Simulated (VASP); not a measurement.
# CaMg (Pm-3m) in VASP: single point with r2SCAN

Aim: the single point of CaMg with r2SCAN.

Everything below comes from runs of VASP 6.6.1. Logs are shortened: lines on timing, memory, paths and dates and some standing lists are left out, and cuts for length are marked.

### 1 The cell of the first run

Symmetry: Pm-3m, No. 221, cubic system. The conventional cell has a = 3.966 Å, b = 3.966 Å, c = 3.966 Å, α = 90.00°, β = 90.00°, γ = 90.00°. Ca (site symmetry m-3m) has 8 Mg at 3.43 Å and 6 Ca at 3.97 Å within 4.5 Å. Within 4.5 Å of Mg (site symmetry m-3m) lie 8 Ca at 3.43 Å and 6 Mg at 3.97 Å.

### 2 Single point, r2SCAN

Contents of POSCAR:

```
CaMg
1.0
    3.9661400000      0.0000000000      0.0000000000
    0.0000000000      3.9661400000      0.0000000000
    0.0000000000      0.0000000000      3.9661400000
Ca Mg
1 1
Direct
    0.0000000000      0.0000000000      0.0000000000
    0.5000000000      0.5000000000      0.5000000000
```

Contents of INCAR.step1:

```
PREC = Accurate ; ENCUT = 660
ISMEAR = -1 ; SIGMA = 0.1
LREAL = False ; LASPH = True
NELM = 120 ; NBANDS = 13
GGA = PE ; ALGO = Normal
EDIFF = 1E-5 ; LWAVE = True
LCHARG = False ; GGA_COMPAT = False
```

Contents of INCAR.step2:

```
PREC = Accurate ; ENCUT = 660
EDIFF = 1E-6 ; ISMEAR = -1
SIGMA = 0.1 ; LREAL = False
LASPH = True ; NELM = 120
ALGO = Normal ; ISIF = 2
LWAVE = False ; LCHARG = False
METAGGA = R2SCAN ; LMIXTAU = True
NBANDS = 13 ; ISTART = 1
GGA_COMPAT = False
```

Contents of KPOINTS:

```
regular mesh
0
Gamma
  7 7 7
```

Potentials or basis: VASP PAW PBE potentials, release 64 (Ca_sv, Mg).

Run with:

```sh
cat potpaw_PBE.64/Ca_sv/POTCAR potpaw_PBE.64/Mg/POTCAR > POTCAR
cp INCAR.step1 INCAR
mpirun -np 1 vasp_std > vasp.out
cp INCAR.step2 INCAR
mpirun -np 1 vasp_std > vasp.out
```

OUTCAR:

```text
PREC = Accurate
   ENCUT = 660
   EDIFF = 1E-6
   ISMEAR = -1
   LREAL = False
   LASPH = True
   NELM = 120
   ISIF = 2
   METAGGA = R2SCAN
   ISTART = 1

 ion  position               nearest neighbor table
   1  0.000  0.000  0.000-
   2  0.500  0.500  0.500-

  LATTYP: Found a simple cubic cell.
 ALAT       =     3.9661400000

  Lattice vectors:

 A1 = (   3.9661400000,   0.0000000000,   0.0000000000)
 A2 = (   0.0000000000,   3.9661400000,   0.0000000000)
 A3 = (   0.0000000000,   0.0000000000,   3.9661400000)

Analysis of symmetry for initial positions (statically):
=====================================================================
 Subroutine PRICEL returns:
 Original cell was already a primitive cell.

 Routine SETGRP: Setting up the symmetry group for a
 simple cubic supercell.

 Subroutine GETGRP returns: Found 48 space group operations
 (whereof 48 operations were pure point group operations)
 out of a pool of 48 trial point group operations.

The static configuration has the point symmetry O_h .

Analysis of symmetry for dynamics (positions and initial velocities):
=====================================================================
 Subroutine PRICEL returns:
 Original cell was already a primitive cell.

 Routine SETGRP: Setting up the symmetry group for a
 simple cubic supercell.

 Subroutine GETGRP returns: Found 48 space group operations
 (whereof 48 operations were pure point group operations)
 out of a pool of 48 trial point group operations.

The dynamic configuration has the point symmetry O_h .

 Subroutine INISYM returns: Found 48 space group operations
 (whereof 48 operations are pure point group operations),
 and found     1 'primitive' translations

----------------------------------------------------------------------------------------

                                     Primitive cell

  volume of cell :      62.3884

  direct lattice vectors                    reciprocal lattice vectors
     3.966140000  0.000000000  0.000000000     0.252134317  0.000000000  0.000000000
     0.000000000  3.966140000  0.000000000     0.000000000  0.252134317  0.000000000
     0.000000000  0.000000000  3.966140000     0.000000000  0.000000000  0.252134317

  length of vectors
     3.966140000  3.966140000  3.966140000     0.252134317  0.252134317  0.252134317

  position of ions in fractional coordinates (direct lattice)
     0.000000000  0.000000000  0.000000000
     0.500000000  0.500000000  0.500000000

  ion indices of the primitive-cell ions
   primitive index   ion index
                 1           1
                 2           2

----------------------------------------------------------------------------------------

 KPOINTS: regular mesh

Automatic generation of k-mesh.
 Grid dimensions read from file:
 generate k-points for:    7    7    7

 Generating k-lattice:

  Cartesian coordinates                     Fractional coordinates (reciprocal lattice)
     0.036019188  0.000000000  0.000000000     0.142857143  0.000000000  0.000000000
     0.000000000  0.036019188  0.000000000     0.000000000  0.142857143  0.000000000
     0.000000000  0.000000000  0.036019188     0.000000000  0.000000000  0.142857143

  Length of vectors
     0.036019188  0.036019188  0.036019188

  Shift w.r.t. Gamma in fractional coordinates (k-lattice)
     0.000000000  0.000000000  0.000000000

 Subroutine IBZKPT returns following result:
 ===========================================

 Found     20 irreducible k-points:

 Following reciprocal coordinates:
            Coordinates               Weight
  0.000000  0.000000  0.000000      1.000000
  0.142857  0.000000  0.000000      6.000000
  0.285714  0.000000  0.000000      6.000000
  0.428571  0.000000  0.000000      6.000000
  0.142857  0.142857  0.000000     12.000000
  0.285714  0.142857  0.000000     24.000000
[... 12 lines left out ...]
  0.428571  0.428571  0.285714     24.000000
  0.428571  0.428571  0.428571      8.000000
   k-points           NKPTS =     20   k-points in BZ     NKDIM =     20   number of bands    NBANDS=     13
   number of dos      NEDOS =    301   number of ions     NIONS =      2
   total plane-waves  NPLWV =  46656
   dimension x,y,z NGX =    36 NGY =   36 NGZ =   36
   dimension x,y,z NGXF=    72 NGYF=   72 NGZF=   72
   ions per type =               1   1
   NGX,Y,Z   is equivalent  to a cutoff of  15.09, 15.09, 15.09 a.u.
   NGXF,Y,Z  is equivalent  to a cutoff of  30.18, 30.18, 30.18 a.u.
 SYSTEM =  unknown system
   PREC   = accura    normal or accurate (medium, high low for compatibility)
   ISTART =      1    job   : 0-new  1-cont  2-samecut
   ICHARG =      0    charge: 1-file 2-atom 10-const
   ISPIN  =      1    spin polarized calculation?
   LNONCOLLINEAR =      F non collinear calculations
   LSORBIT =      F    spin-orbit coupling
   LASPH  =      T    aspherical Exc in radial PAW
   ENCUT  =  660.0 eV  48.51 Ry    6.96 a.u.   8.31  8.31  8.31*2*pi/ulx,y,z
   NELM   =    120;   NELMIN=  2; NELMDL=  0     # of ELM steps
   EDIFF  = 0.1E-05   stopping-criterion for ELM
   LREAL  =      F    real-space projection
   EDIFFG = 0.1E-04   stopping-criterion for IOM
   NSW    =      0    number of steps for IOM
   IBRION =     -1    ionic relax: 0-MD 1-quasi-New 2-CG
   NFREE  =      0    steps in history (QN), initial steepest desc. (CG)
   ISIF   =      2    stress and relaxation
   ISYM   =      2    0-nonsym 1-usesym 2-fastsym
   POTIM  = 0.5000    time-step for ionic-motion
   TEBEG  =    0.0;   TEEND  =   0.0 temperature during run
   PSTRESS=    0.0 pullay stress
   NELECT =      12.0000    total number of electrons
   NUPDOWN=      -1.0000    fix difference up-down
   EMIN   =  10.00;   EMAX   =-10.00  energy-range for DOS
   EFERMI =   0.00;   METHOD = LEGACY
   ISMEAR =    -1;   SIGMA  =   0.10  broadening in eV -4-tet -1-fermi 0-gaus
   EFERMI_NEDOS =   21; number of points for ismear=-14 and -15
   IALGO  =     38    algorithm
   IMIX   =      4    mixing-type and parameters
     AMIX     =   0.40;   BMIX     =  1.00
     AMIX_MAG =   1.60;   BMIX_MAG =  1.00
  volume/ion in A,a.u.               =      31.19       210.51
  Fermi-wavevector in a.u.,A,eV,Ry     =   0.945004  1.785800 12.150458  0.893033
  Thomas-Fermi vector in A             =   2.072864
   LORBIT       =      0    0 simple, 1 ext, 2 COOP (PROOUT), +10 PAW based schemes
   METAGGA = R2SCAN    functional components
   LHFCALC =     F    Hartree Fock is set to
   AEXX    =    0.0000 exact exchange contribution
   IVDW    =     0    specifies the selected vdW correction
   LEPSILON=     F    determine dielectric tensor
   LRPA    =     F    only Hartree local field effects (RPA)
 non-spin polarized calculation
  energy-cutoff  :      660.00
  volume of cell :       62.39
 maximum number of plane-waves:      2469
 NGX is ok and might be reduce to    36
   NGX = 17   NGY = 17   NGZ = 17

 number of electron      12.0000002 magnetization

 Free energy of the ion-electron system (eV)
  ---------------------------------------------------
  ext. energy  EPLUGINS =         0.00000000
  ---------------------------------------------------
  free energy    TOTEN  =       -11.36185346 eV

  energy without entropy =      -11.31539073  energy(sigma->0) =      -11.33862210

 E-fermi :   2.1560     XC(G=0):  -8.6703

 val. band max:        1.9783052895   @ k =   0.4286   0.4286   0.2857
 cond. band min:       2.2301654586   @ k =   0.2857   0.2857   0.0000
 fundamental gap:      0.2518601691
 Fermi energy:         2.1559554961

 k-point     1 :       0.0000    0.0000    0.0000
  band No.  band energies     occupation
      1     -41.0687      2.00000
      2     -21.1637      2.00000
      3     -21.1637      2.00000
      4     -21.1637      2.00000
      5      -3.2694      2.00000
      6       3.3962      0.00001
      7       3.3962      0.00001
      8       6.4518      0.00000
      9       6.4518      0.00000
     10       6.4518      0.00000
     11       6.4679      0.00000
     12       6.4679      0.00000
     13       6.4679      0.00000

 k-point     2 :       0.1429    0.0000    0.0000
  band No.  band energies     occupation
      1     -41.0679      2.00000
      2     -21.1777      2.00000
      3     -21.1625      2.00000
      4     -21.1625      2.00000
      5      -3.0451      2.00000
      6       2.9338      0.00084
      7       3.5241      0.00000
      8       5.6903      0.00000
      9       5.6903      0.00000
     10       6.2095      0.00000
     11       6.4857      0.00000
     12       7.3746      0.00000
     13       7.3746      0.00000

 k-point     3 :       0.2857    0.0000    0.0000
  band No.  band energies     occupation
      1     -41.0661      2.00000
      2     -21.2089      2.00000
      3     -21.1597      2.00000
      4     -21.1597      2.00000
      5      -2.3905      2.00000
      6       1.6211      1.99054
      7       3.8588      0.00000
      8       5.1235      0.00000
      9       5.1235      0.00000
     10       6.4660      0.00000
     11       6.5640      0.00000
     12       8.4080      0.00000
     13       8.4080      0.00000

 k-point     4 :       0.4286    0.0000    0.0000
  band No.  band energies     occupation
      1     -41.0647      2.00000
      2     -21.2337      2.00000
      3     -21.1575      2.00000
      4     -21.1575      2.00000
      5      -1.3744      2.00000
      6       0.1117      2.00000
      7       4.2019      0.00000
      8       4.8213      0.00000
      9       4.8213      0.00000
     10       6.6292      0.00000
     11       7.0953      0.00000
     12       8.3335      0.00000
     13       9.5083      0.00000

 k-point     5 :       0.1429    0.1429    0.0000
  band No.  band energies     occupation
      1     -41.0671      2.00000
      2     -21.1769      2.00000
      3     -21.1757      2.00000
      4     -21.1613      2.00000
      5      -2.8248      2.00000
      6       2.9405      0.00078
      7       3.2462      0.00004
      8       5.1050      0.00000
      9       5.5665      0.00000
     10       6.2343      0.00000
     11       6.7055      0.00000
     12       7.1221      0.00000
     13       7.9331      0.00000
[... 193 lines left out ...]
 k-point    18 :       0.4286    0.2857    0.2857
  band No.  band energies     occupation
      1     -41.0597      2.00000
      2     -21.2222      2.00000
      3     -21.1966      2.00000
      4     -21.1952      2.00000
      5      -0.0351      2.00000
      6       1.4861      1.99754
      7       2.6309      0.01716
      8       4.2640      0.00000
      9       4.5860      0.00000
     10       4.9532      0.00000
     11       6.8318      0.00000
     12       7.4031      0.00000
     13       8.3752      0.00000

 k-point    19 :       0.4286    0.4286    0.2857
  band No.  band energies     occupation
      1     -41.0584      2.00000
      2     -21.2193      2.00000
      3     -21.2190      2.00000
      4     -21.1932      2.00000
      5       0.6432      2.00000
      6       1.9119      1.83977
      7       1.9783      1.71053
      8       3.9688      0.00000
      9       4.8213      0.00000
     10       5.1206      0.00000
     11       5.9258      0.00000
     12       7.3708      0.00000
     13       7.8074      0.00000

 k-point    20 :       0.4286    0.4286    0.4286
  band No.  band energies     occupation
      1     -41.0570      2.00000
      2     -21.2164      2.00000
      3     -21.2160      2.00000
      4     -21.2160      2.00000
      5       1.3068      1.99959
      6       1.9703      1.72969
      7       1.9703      1.72969
      8       4.3281      0.00000
      9       4.8926      0.00000
     10       4.9585      0.00000
     11       4.9585      0.00000
     12       7.4673      0.00000
     13       7.4673      0.00000

------------------------ aborting loop because EDIFF is reached ----------------------------------------

  FORCE on cell =-STRESS in cart. coord.  units (eV):
  Direction    XX          YY          ZZ          XY          YZ          ZX
  --------------------------------------------------------------------------------------
  -------------------------------------------------------------------------------------
  Total        0.0562508      0.0562508      0.0562508      0.0000000     -0.0000000     -0.0000000
  in kB        1.4445591      1.4445591      1.4445591      0.0000000     -0.0000000     -0.0000000
  external PRESSURE =       1.4445591 kB  Pullay stress =       0.0000000 kB

 VOLUME and BASIS-vectors are now :
 -----------------------------------------------------------------------------
  energy-cutoff  :      660.00
  volume of cell :       62.39
      direct lattice vectors                 reciprocal lattice vectors
     3.966140000  0.000000000  0.000000000     0.252134317  0.000000000  0.000000000
     0.000000000  3.966140000  0.000000000     0.000000000  0.252134317  0.000000000
     0.000000000  0.000000000  3.966140000     0.000000000  0.000000000  0.252134317

 POSITION                                       TOTAL-FORCE (eV/Angst)
 -----------------------------------------------------------------------------------
      0.00000      0.00000      0.00000         0.000000      0.000000      0.000000
      1.98307      1.98307      1.98307         0.000000      0.000000      0.000000
 -----------------------------------------------------------------------------------
    total drift:                                0.000000     -0.000000     -0.000000

  FREE ENERGIE OF THE ION-ELECTRON SYSTEM (eV)
  ---------------------------------------------------
  free  energy   TOTEN  =       -11.3618534588 eV

  energy  without entropy=      -11.3153907327  energy(sigma->0) =      -11.33862210
```

It took 1.9 min on 1 thread of Intel Xeon 8481C, shared host; peak memory 0.22 GiB.

What came out:

```yaml
Free_energy: -11.3619 eV
Pressure: 0.1 GPa
Band_gap_on_the_k_mesh: zero (bands 6 and 7 overlap by 1.59 eV)
```

Caveat: the PAW data sets were made with another functional, which shifts forces and pressure a little.

The gap in the log of VASP goes by the Fermi energy; the results here count the filled bands.